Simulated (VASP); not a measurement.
## A VASP study of BN (LDA): structure first, properties next

What structure and properties does LDA give BN, and how near are they to the measured ones? The steps: relaxing cell and atoms (LDA), second relaxation, density, ELF and potential (LDA), bands along the symmetry lines (LDA), total and projected DOS (LDA), zone-centre phonons (LDA), dielectric tensor and Born charges (LDA) and independent-particle dielectric function (LDA). The start is a cell from a database of measured crystal structures.

Method: LDA; plane waves and PAW (B, N), in VASP 6.6.1.

Experimental background.

For BN, hexagonal layered, AA' stacking (commercial high-purity powder, 300 K), “Anisotropic thermo-mechanical response of layered hexagonal boron nitride and black phosphorus: application as a simultaneous pressure and temperature sensor” (2023, arxiv:2307.07533) gives, by synchrotron powder XRD, Le Bail: lattice constant a (a at 300 K) 2.5069 ± 0.0002 Å [300 K value from polynomial fit to temperature-dependent data]; lattice constant c (c at 300 K) 6.6706 ± 0.0007 Å [300 K value from linear fit to temperature-dependent data].

“Low frequency Raman spectroscopy of few-atomic-layer thick hBN crystals” (2017, arxiv:1705.01298) reports for BN, hexagonal (hBN), by micro-Raman, 514.5 nm (HPHT-grown single crystal, 300 K): Raman mode (E2g low-frequency interlayer shear mode) 52.5 cm⁻¹; Raman mode (E2g high-frequency in-plane mode) 1366 cm⁻¹.

Most raw output is cut from this account.

The database entry behind the starting cell differs from later determinations by our own check (about 0.3 % short, minor phase), so it need not match the best structure at ambient conditions.

## Step 1: The structure

Before any relaxation, the start is as follows. It takes space group P6_3/mmc (No. 194, hexagonal). Conventional cell: a = 2.498 Å, b = 2.498 Å, c = 6.636 Å, α = 90.00°, β = 90.00°, γ = 120.00°. B has 3 N at 1.44 Å nearest. N has 3 B at 1.44 Å nearest. Farther neighbours and most contacts between anions are not listed.

Structure file:

```cif
data_structure
_symmetry_space_group_name_H-M 'P 1'
_symmetry_Int_Tables_number 1
_cell_length_a 2.4982
_cell_length_b 2.4982
_cell_length_c 6.6357
_cell_angle_alpha 90.000
_cell_angle_beta 90.000
_cell_angle_gamma 120.000
_cell_volume 35.87
loop_
_atom_site_label
_atom_site_type_symbol
_atom_site_fract_x
_atom_site_fract_y
_atom_site_fract_z
_atom_site_occupancy
B1 B 0.33333 0.66667 0.25000 1
B2 B 0.66667 0.33333 0.75000 1
N3 N 0.33333 0.66667 0.75000 1
N4 N 0.66667 0.33333 0.25000 1
```

## Step 2: Relaxing cell and atoms (LDA)

The start need not lie at this functional's minimum. ISIF = 3 frees volume, shape and positions, and EDIFFG sets the threshold on forces and stress at which the search stops. LDA, the lowest rung, knows the local density alone.

The input, INCAR:

```
SYSTEM = BN
PREC = Accurate
ENCUT = 520
EDIFF = 1E-06
NELM = 100
ISMEAR = 0
SIGMA = 0.05
LREAL = .FALSE.
ALGO = Normal
GGA = CA
NBANDS = 14
LORBIT = 11
LWAVE = .FALSE.
LCHARG = .FALSE.
KPAR = 4
IBRION = 2
NSW = 60
ISIF = 3
EDIFFG = -0.01
```

The input, POSCAR:

```
BN
1.0
    2.4982400000      0.0000000000      0.0000000000
   -1.2491200000      2.1635393048      0.0000000000
    0.0000000000      0.0000000000      6.6357000000
B N
2 2
Direct
    0.3333333333      0.6666666667      0.2500000000
    0.6666666667      0.3333333333      0.7500000000
    0.3333333333      0.6666666667      0.7500000000
    0.6666666667      0.3333333333      0.2500000000
```

The input, KPOINTS:

```
Automatic mesh
0
Gamma
9 9 3
0 0 0
```

The projector-augmented-wave data sets are B and N (LDA family, release 64).

Started as:

```console
$ mpirun -np 4 vasp_std
```

Run time: 7.2 s. Hardware: 4 MPI ranks of Intel Xeon 6975P-C (Granite Rapids), shared host; peak memory 0.52 GiB; 26 s of CPU time.

The gap is read on the k-mesh alone, so it is an upper bound where the band edges lie off the mesh. The bonds form layers, held to each other by dispersion, which LDA lacks; its overbinding stands in for it by accident. The run keeps the 24 symmetry operations of its start, so it cannot find a distortion of lower symmetry.

Step by step:

| step | energy less that of the first step (eV) | largest force (eV/Å) | pressure (GPa) | volume (Å³) |
| --- | --- | --- | --- | --- |
| 1 | 0.0000 | 0.0000 | -2.50 | 35.87 |
| 2 | 0.0066 | 0.0000 | 4.43 | 35.14 |
| 3 | -0.0025 | 0.0000 | -0.19 | 35.62 |
| 4 | -0.0025 | 0.0000 | -0.15 | 35.61 |
| 5 | -0.0027 | 0.0000 | -0.12 | 35.56 |
| 6 | -0.0033 | 0.0000 | -0.10 | 35.38 |
| 7 | -0.0042 | 0.0000 | -0.04 | 35.03 |
| 8 | -0.0041 | 0.0000 | 0.12 | 34.34 |
| 9 | -0.0045 | 0.0000 | 0.02 | 34.74 |

| conventional cell, symmetrised | before | after | change |
| --- | --- | --- | --- |
| a (Å) | 2.498 | 2.491 | -0.3 % |
| b (Å) | 2.498 | 2.491 | -0.3 % |
| c (Å) | 6.636 | 6.466 | -2.6 % |
| volume (Å³/atom) | 8.97 | 8.68 | -3.1 % |

The relaxed structure:

```xyz
4
Lattice="2.4906 0.0000 0.0000 -1.2453 2.1569 0.0000 0.0000 0.0000 6.4664" Properties=species:S:1:pos:R:3 pbc="T T T"
B     0.0000    1.4379    1.6166
B     1.2453    0.7190    4.8498
N     0.0000    1.4379    4.8498
N     1.2453    0.7190    1.6166
```

A gap read on the k-mesh alone can miss the band edges.

This step gave:

```
electrons                       : 16
bands                           : 14
irreducible k-points            : 24
symmetry operations             : 24
free energy (TOTEN)             : -38.58 eV
Fermi energy                    : 2.664 eV
pressure                        : 0.01681 GPa
metallic                        : no
valence top at k                : 0.3333, 0.3333, 0.3333
conduction bottom at k          : 0.4444, 0.1111, 0
least direct gap at k           : 0.4444, 0.1111, 0
SCF cycles over all ionic steps : 58
gap on the k-mesh               : 4.234 eV
least direct gap on the k-mesh  : 4.461 eV
```

It ends with forces that vanish by symmetry and a pressure of 0.02 GPa. The volume lies -3.1 % from that of the database's start, which holds the thermal and zero-point expansion of its experiment. LDA is known to overbind.

## Step 3: Second relaxation

A relaxation keeps the plane waves of the cell it began with, so it is repeated from the new cell, on a basis made for it.

INCAR is that of step 2.

The input, POSCAR:

```
BN
1.0
    2.4905852083      0.0000000000      0.0000000000
   -1.2452926041      2.1569100607      0.0000000000
    0.0000000000      0.0000000000      6.4663671138
B N
2 2
Direct
    0.3333333333      0.6666666667      0.2500000000
    0.6666666667      0.3333333333      0.7500000000
    0.3333333333      0.6666666667      0.7500000000
    0.6666666667      0.3333333333      0.2500000000
```

KPOINTS is that of step 2.

Started as:

```console
$ mpirun -np 4 vasp_std
```

The job ended after 2.2 s (4 MPI ranks; peak memory 0.48 GiB; 5.6 s of CPU time).

Little changed from the start: no atom moved by 0.005 Å and no cell edge by 0.1 %.

Numbers from this step:

```yaml
pressure: 0.001794 GPa
scf_cycles_over_all_ionic_steps: 12
gap_on_the_k_mesh: 4.233 eV
```

It ends with forces that vanish by symmetry and a pressure of 0.00 GPa. The volume moved by under 0.01 %: the run met its threshold at the first step.

## Step 4: Density, ELF and potential (LDA)

A single point on the relaxed cell gives a clean self-consistent state, with density, ELF and potential written out.

Edit INCAR of step 3 so:

```diff
@@ -13,7 +13,5 @@
 LWAVE = .FALSE.
-LCHARG = .FALSE.
-KPAR = 4
-IBRION = 2
-NSW = 60
-ISIF = 3
-EDIFFG = -0.01
+LCHARG = .TRUE.
+ISIF = 2
+LELF = .TRUE.
+LVHAR = .TRUE.
```

POSCAR is that of step 3.

KPOINTS is that of step 3.

Started as:

```console
$ mpirun -np 4 vasp_std
```

Wall time 2.4 s (4 MPI ranks); peak memory 0.42 GiB; 6.7 s of CPU time.

This step gave:

* SCF cycles: 12
* bands: 16
* Fermi energy: 2.621 eV
* pressure: -0.005394 GPa

Valence electrons inside each PAW sphere by angular momentum. Sphere charges, by row:

| atom | s (e) | p (e) | d (e) | tot (e) |
| --- | --- | --- | --- | --- |
| B1 | 0.747 | 1.459 | 0 | 2.206 |
| B2 | 0.747 | 1.459 | 0 | 2.206 |
| N3 | 1.216 | 2.781 | 0 | 3.997 |
| N4 | 1.216 | 2.781 | 0 | 3.997 |

Electrostatic potential energy in the ac plane at fractional y = 0.333, with atoms of B and N within 0.2 Å of it. With pseudopotentials it is smooth inside the atoms' cores, unlike the true potential.

Values in eV, 24 rows by 13 columns, each cell a mean:
```
  5   5   6   5   5   5   5   5   4   4   4   5   5
  5   5   5   5   5   4   3   3   2   2   2   3   4
  3   4   4   4   3   2   0  -2  -4  -4  -3  -1   1
  0   1   1   1   0  -2  -8 -18 -24 -25 -21 -11  -3
 -4  -3  -3  -4  -4  -8 -22 -30 -24 -23 -29 -27 -12
 -6  -6  -7  -8  -6 -14 -29 -24  -2   2 -18 -31 -19
 -4  -4  -5  -5  -5 -10 -26 -29 -17 -14 -26 -29 -15
 -1   0   0   0  -1  -3 -12 -24 -29 -29 -26 -16  -5
  2   3   3   3   3   1  -1  -4  -7  -7  -5  -1   1
  4   5   5   5   4   4   3   2   1   1   1   2   3
  5   5   5   5   5   5   5   4   4   4   4   4   5
  5   6   5   6   5   5   5   5   5   5   5   5   5
  5   5   5   5   5   5   6   5   5   5   5   6   5
  5   4   4   4   4   5   5   5   5   5   5   5   5
  3   2   2   2   3   3   2   2   1   0   1   2   3
  0   0  -1  -1   0   0  -2 -10 -20 -21 -14  -4  -1
 -4  -5  -7  -6  -5  -6 -22 -42 -44 -43 -44 -30  -8
 -6  -8 -11 -10  -8 -10 -34 -44 -41 -38 -44 -43 -15
 -5  -6  -9  -8  -6  -7 -27 -42 -43 -42 -43 -35 -10
 -1  -1  -2  -2  -1  -2  -6 -20 -31 -32 -24 -10  -2
  2   2   1   1   2   2   1  -1  -3  -3  -1   1   2
  4   4   4   4   4   4   5   4   4   4   4   5   4
  5   5   5   5   5   5   5   5   6   6   5   5   5
  5   5   5   5   5   5   5   5   5   5   5   5   5
```
Columns run along a (2.5 Å; values clipped at the 3rd and 97th percentile), rows up along c (6.5 Å). Atoms in or near the plane, at fractional coordinates: B at (0.67, 0.75), N at (0.67, 0.25).

Valence density in the ac plane at fractional y = 0.333, with atoms of B and N within 0.2 Å of it. It is the smooth field of the valence electrons, not physical close to the nuclei.

Ten even steps from '0' (0.0 e/Å³) to '9' (3.7 e/Å³), each cell a mean:
```
0000000000000
0000000000000
0000000000000
1111111110111
2222222111112
2222222211122
2222222111122
1111111111111
0000000000000
0000000000000
0000000000000
0000000000000
0000000000000
0000000000000
0000000111110
1000012344321
2111124788753
2111236999974
2111135899863
1000112455432
0000001122110
0000000000000
0000000000000
0000000000000
```
Columns run along a (2.5 Å), rows up along c (6.5 Å). Atoms in or near the plane, at fractional coordinates: B at (0.67, 0.75), N at (0.67, 0.25).

ELF in the ac plane at fractional y = 0.333, with atoms of B and N within 0.2 Å of it. It is the smooth field of the valence electrons, not physical close to the nuclei.

Values, 24 rows by 13 columns, each cell a mean:
```
0.07 0.07 0.08 0.07 0.07 0.07 0.06 0.06 0.06 0.06 0.06 0.06 0.06
0.23 0.24 0.25 0.25 0.24 0.22 0.20 0.18 0.17 0.16 0.17 0.19 0.21
0.45 0.46 0.45 0.46 0.46 0.44 0.40 0.33 0.27 0.25 0.30 0.37 0.43
0.64 0.62 0.60 0.61 0.63 0.63 0.55 0.37 0.21 0.18 0.29 0.49 0.62
0.73 0.69 0.66 0.67 0.72 0.72 0.61 0.33 0.10 0.06 0.20 0.52 0.71
0.77 0.72 0.67 0.69 0.75 0.76 0.62 0.29 0.04 0.01 0.13 0.53 0.75
0.75 0.70 0.66 0.68 0.73 0.74 0.61 0.31 0.07 0.04 0.17 0.53 0.73
0.68 0.65 0.62 0.63 0.67 0.66 0.57 0.36 0.17 0.14 0.26 0.51 0.66
0.50 0.50 0.49 0.50 0.50 0.49 0.44 0.36 0.27 0.26 0.31 0.41 0.48
0.30 0.31 0.32 0.31 0.31 0.29 0.26 0.23 0.21 0.20 0.22 0.25 0.27
0.10 0.11 0.11 0.11 0.10 0.10 0.09 0.08 0.08 0.08 0.08 0.08 0.09
0.03 0.02 0.02 0.02 0.03 0.03 0.03 0.04 0.04 0.04 0.04 0.03 0.03
0.06 0.04 0.03 0.04 0.05 0.08 0.11 0.15 0.17 0.18 0.16 0.13 0.09
0.24 0.14 0.11 0.12 0.20 0.32 0.43 0.51 0.55 0.55 0.52 0.46 0.36
0.46 0.29 0.20 0.24 0.40 0.58 0.68 0.72 0.74 0.75 0.73 0.69 0.61
0.62 0.41 0.27 0.34 0.56 0.73 0.79 0.79 0.78 0.77 0.78 0.79 0.75
0.74 0.51 0.31 0.41 0.68 0.82 0.81 0.70 0.50 0.46 0.63 0.79 0.82
0.77 0.53 0.32 0.43 0.72 0.83 0.80 0.56 0.22 0.15 0.44 0.76 0.83
0.75 0.52 0.32 0.42 0.69 0.82 0.81 0.65 0.40 0.35 0.57 0.78 0.83
0.66 0.44 0.29 0.37 0.60 0.76 0.80 0.78 0.74 0.73 0.77 0.80 0.78
0.52 0.33 0.23 0.28 0.46 0.63 0.72 0.76 0.77 0.77 0.76 0.73 0.67
0.29 0.18 0.13 0.15 0.25 0.39 0.50 0.58 0.61 0.61 0.59 0.53 0.43
0.09 0.06 0.05 0.05 0.08 0.13 0.19 0.24 0.27 0.28 0.25 0.21 0.15
0.03 0.02 0.02 0.02 0.03 0.03 0.04 0.05 0.06 0.06 0.05 0.04 0.03
```
Columns run along a (2.5 Å), rows up along c (6.5 Å). Atoms in or near the plane, at fractional coordinates: B at (0.67, 0.75), N at (0.67, 0.25).

In this run the pressure is -0.01 GPa, small enough to go on.

## Step 5: Bands along the symmetry lines (LDA)

Levels along the symmetry lines show where the bands peak and cross; KPOINTS_OPT computes them in the converged potential.

The input, INCAR:

```
SYSTEM = BN
PREC = Accurate
ENCUT = 520
EDIFF = 1E-06
NELM = 100
ISMEAR = 0
SIGMA = 0.05
LREAL = .FALSE.
ALGO = Normal
GGA = CA
NBANDS = 22
LORBIT = 11
LWAVE = .FALSE.
LCHARG = .FALSE.
KPAR = 4
```

POSCAR is that of step 4.

KPOINTS is that of step 4.

The input, KPOINTS_OPT:

```
Line mode
16
Line-mode
Reciprocal
  0.00000000   0.00000000   0.00000000 GAMMA
  0.50000000   0.00000000   0.00000000 M

  0.50000000   0.00000000   0.00000000 M
  0.33333333   0.33333333   0.00000000 K

  0.33333333   0.33333333   0.00000000 K
  0.00000000   0.00000000   0.00000000 GAMMA

  0.00000000   0.00000000   0.00000000 GAMMA
  0.00000000   0.00000000   0.50000000 A

  0.00000000   0.00000000   0.50000000 A
  0.50000000   0.00000000   0.50000000 L

  0.50000000   0.00000000   0.50000000 L
  0.33333333   0.33333333   0.50000000 H

  0.33333333   0.33333333   0.50000000 H
  0.00000000   0.00000000   0.50000000 A

  0.50000000   0.00000000   0.50000000 L
  0.50000000   0.00000000   0.00000000 M

  0.33333333   0.33333333   0.00000000 K
  0.33333333   0.33333333   0.50000000 H
```

Started as:

```console
$ mpirun -np 4 vasp_std
```

Run time: 7 s. Hardware: 4 MPI ranks; peak memory 0.59 GiB; 25 s of CPU time.

This step gave:

| Quantity | Value |
| --- | --- |
| SCF cycles | 13 |
| bands | 22 |
| Fermi energy | 2.711 eV |
| pressure | 0.007641 GPa |
| least gap on mesh and path | 4.023 eV |
| least direct gap on mesh and path | 4.447 eV |
| valence top at k | 0.3111, 0.3111, 0 |
| conduction bottom at k | 0.5, 0, 0 |
| least direct gap at k | 0.5, 0, 0 |

Electronic bands along the path, in eV, zero at the valence-band top; v1 is the highest filled band, c1 the lowest empty one:

| point | v4 | v3 | v2 | v1 | c1 | c2 | c3 | c4 |
| --- | --- | --- | --- | --- | --- | --- | --- | --- |
| Γ | -1.36 | -1.36 | -1.32 | -1.32 | 5.09 | 10.38 | 11.51 | 11.51 |
| 0.47 of the way | -4.68 | -2.88 | -2.81 | -2.80 | 6.71 | 9.05 | 9.62 | 10.70 |
| M | -4.23 | -4.14 | -1.62 | -0.42 | 4.02 | 5.64 | 9.60 | 10.05 |
| 0.47 of the way | -5.42 | -5.32 | -1.22 | -0.20 | 4.28 | 5.48 | 11.06 | 11.82 |
| K | -7.10 | -7.10 | -0.16 | -0.16 | 4.78 | 4.78 | 10.29 | 13.12 |
| 0.47 of the way | -4.26 | -4.19 | -4.08 | -1.94 | 7.88 | 7.90 | 8.11 | 12.29 |
| Γ | -1.36 | -1.36 | -1.32 | -1.32 | 5.09 | 10.38 | 11.51 | 11.51 |
| 0.53 of the way | -1.36 | -1.36 | -1.32 | -1.32 | 5.97 | 9.43 | 11.54 | 11.54 |
| A | -1.34 | -1.34 | -1.34 | -1.34 | 7.67 | 7.67 | 11.59 | 11.59 |
| 0.53 of the way | -3.66 | -3.66 | -3.13 | -3.13 | 8.00 | 8.00 | 10.25 | 10.25 |
| L | -4.19 | -4.19 | -0.99 | -0.99 | 4.54 | 4.54 | 10.05 | 10.05 |
| 0.47 of the way | -5.37 | -5.37 | -0.66 | -0.66 | 4.61 | 4.61 | 11.78 | 11.78 |
| H | -7.11 | -7.11 | -0.04 | -0.04 | 4.48 | 4.48 | 11.60 | 11.60 |
| 0.47 of the way | -4.24 | -4.24 | -3.09 | -3.09 | 7.64 | 7.64 | 11.00 | 11.00 |
| A | -1.34 | -1.34 | -1.34 | -1.34 | 7.67 | 7.67 | 11.59 | 11.59 |
| jump to L | -4.19 | -4.19 | -0.99 | -0.99 | 4.54 | 4.54 | 10.05 | 10.05 |
| 0.47 of the way | -4.21 | -4.16 | -1.41 | -0.60 | 4.13 | 5.21 | 9.83 | 10.07 |
| M | -4.23 | -4.14 | -1.62 | -0.42 | 4.02 | 5.64 | 9.60 | 10.05 |
| jump to K | -7.10 | -7.10 | -0.16 | -0.16 | 4.78 | 4.78 | 10.29 | 13.12 |
| 0.53 of the way | -7.11 | -7.11 | -0.10 | -0.10 | 4.61 | 4.61 | 10.68 | 12.83 |
| H | -7.11 | -7.11 | -0.04 | -0.04 | 4.48 | 4.48 | 11.60 | 11.60 |

Of the projections kept (B, N), the largest for each band there; the rest of the weight can lie on other orbitals:

| point | v4 | v3 | v2 | v1 | c1 | c2 | c3 | c4 |
| --- | --- | --- | --- | --- | --- | --- | --- | --- |
| Γ | N 0.69 | N 0.69 | N 0.69 | N 0.69 | N 1.00 | N 0.96 | B 0.82 | B 0.82 |
| M | N 0.59 | N 0.59 | N 0.81 | N 0.93 | B 0.99 | B 0.70 | B 0.51 | B 0.72 |
| K | B 0.52 | B 0.52 | N 0.98 | N 0.98 | B 0.93 | B 0.93 | - | N 0.80 |
| Γ | N 0.69 | N 0.69 | N 0.69 | N 0.69 | N 1.00 | N 0.96 | B 0.82 | B 0.82 |
| A | N 0.69 | N 0.69 | N 0.69 | N 0.69 | N 0.97 | N 0.97 | B 0.82 | B 0.82 |
| L | N 0.59 | N 0.59 | N 0.86 | N 0.86 | B 0.85 | B 0.85 | B 0.66 | B 0.66 |

The path lowers the gap by 0.21 eV against the mesh alone, so a band edge lies off the mesh.

The path shows an indirect gap of 4.02 eV (valence top between K and Γ, conduction bottom at M). The least direct gap is 4.45 eV.

## Step 6: Total and projected DOS (LDA)

Here the states are counted by energy and projected on the atoms. The mesh is finer than in the run before.

Edit INCAR of step 5 so:

```diff
@@ -5,3 +5,3 @@
 NELM = 100
-ISMEAR = 0
+ISMEAR = -5
 SIGMA = 0.05
@@ -15 +15,2 @@
 KPAR = 4
+NEDOS = 2001
```

POSCAR is that of step 5.

The input, KPOINTS:

```
Automatic mesh
0
Gamma
13 13 5
0 0 0
```

Started as:

```console
$ mpirun -np 4 vasp_std
```

Wall time 5.4 s (4 MPI ranks); peak memory 0.59 GiB.

This step gave:

- irreducible k-points: 63
- Fermi energy: 2.503 eV
- pressure: 0.006462 GPa
- valence top at k: 0.3077, 0.3077, 0
- conduction bottom at k: 0.4615, 0.07692, 0
- least direct gap at k: 0.4615, 0.07692, 0
- gap on the k-mesh: 4.080 eV
- least direct gap on the k-mesh: 4.454 eV

The density of states has structure finer than the step of the table below, so its rows give means over 1 eV, whole bins alone (the curve runs from -12.0 to 12.1 eV). Peaks (eV: height): total -8.2: 2.33, -4.2: 2.86, -2.7: 2.59, 11.8: 3.87; N p -8.2: 0.927, -4.2: 1.37, -3.4: 1.02, -2.7: 1.32; B p -4.2: 0.846, 11.4: 0.798, 11.6: 0.784, 11.8: 0.947; B s -8.8: 0.373, -8.5: 0.427, -6.9: 0.574, 11.8: 0.235; N s 8.7: 0.116, 10.5: 0.149, 11.3: 0.144, 11.8: 0.182.

States under -12.0 eV and over 12.1 eV are left out. Density of states against energy, zero at the valence-band top; means over each step; values in states/eV/cell:

| energy (eV) | total | N p | B p | B s | N s |
| --- | --- | --- | --- | --- | --- |
| -10 | 0 | 0 | 0 | 0 | 0 |
| -9 | 0.478 | 0.185 | 0.0465 | 0.139 | 0.00663 |
| -8 | 1.36 | 0.540 | 0.233 | 0.274 | 0.0392 |
| -7 | 0.815 | 0.335 | 0.124 | 0.179 | 0.0380 |
| -6 | 1.19 | 0.493 | 0.233 | 0.179 | 0.0338 |
| -5 | 1.52 | 0.672 | 0.382 | 0.123 | 0.0271 |
| -4 | 2.09 | 0.994 | 0.593 | 0.0670 | 0.0204 |
| -3 | 1.66 | 0.800 | 0.404 | 0.0257 | 0.00972 |
| -2 | 1.50 | 0.759 | 0.302 | 0.00764 | 0.00421 |
| -1 | 1.09 | 0.562 | 0.1000 | 8.0e-4 | 5.7e-4 |
| 0 | 0.374 | 0.218 | 0.0125 | 2.2e-4 | 5.8e-5 |
| 1 | 0 | 0 | 0 | 0 | 0 |
| 2 | 0 | 0 | 0 | 0 | 0 |
| 3 | 0 | 0 | 0 | 0 | 0 |
| 4 | 0.183 | 0.00483 | 0.0786 | 0 | 2.6e-4 |
| 5 | 1.07 | 0.0856 | 0.457 | 0 | 0.00339 |
| 6 | 0.892 | 0.142 | 0.277 | 1.5e-4 | 0.0174 |
| 7 | 0.934 | 0.184 | 0.175 | 5.1e-4 | 0.0381 |
| 8 | 0.476 | 0.141 | 0.0732 | 5.4e-4 | 0.0144 |
| 9 | 0.776 | 0.195 | 0.0918 | 0.00975 | 0.0412 |
| 10 | 1.13 | 0.130 | 0.153 | 0.103 | 0.101 |
| 11 | 1.61 | 0.128 | 0.333 | 0.123 | 0.121 |

The gap on this mesh is 4.08 eV, over the 4.02 eV of the band run, since this mesh misses a band edge. In the top eV of the valence band the largest shares in the PAW spheres are N p 55 % and B p 5 %; in the lowest eV of the conduction band, B p 45 %. The rest lies in smaller channels or between the spheres.

(Continued in part 2 of 2.)

[Lines on the potential files, build, host, timing and source positions are cut from VASP's logs without a mark.]

[Logs are printed without paths, hosts, clocks, repeated set-up lines and the standing remarks that a program may print on its own settings, such as how far it seeks lower states.]

[Hosts, paths, dates, database ids (printed as entryN), source tags and the programs' standing remarks are cut or masked in the printed files.]

[A measured line is paired with the nearest computed mode of its activity, which favours agreement.]

[In band tables of VASP the shares of atoms and orbitals are scaled to a sum of 1 inside the atoms' spheres.]
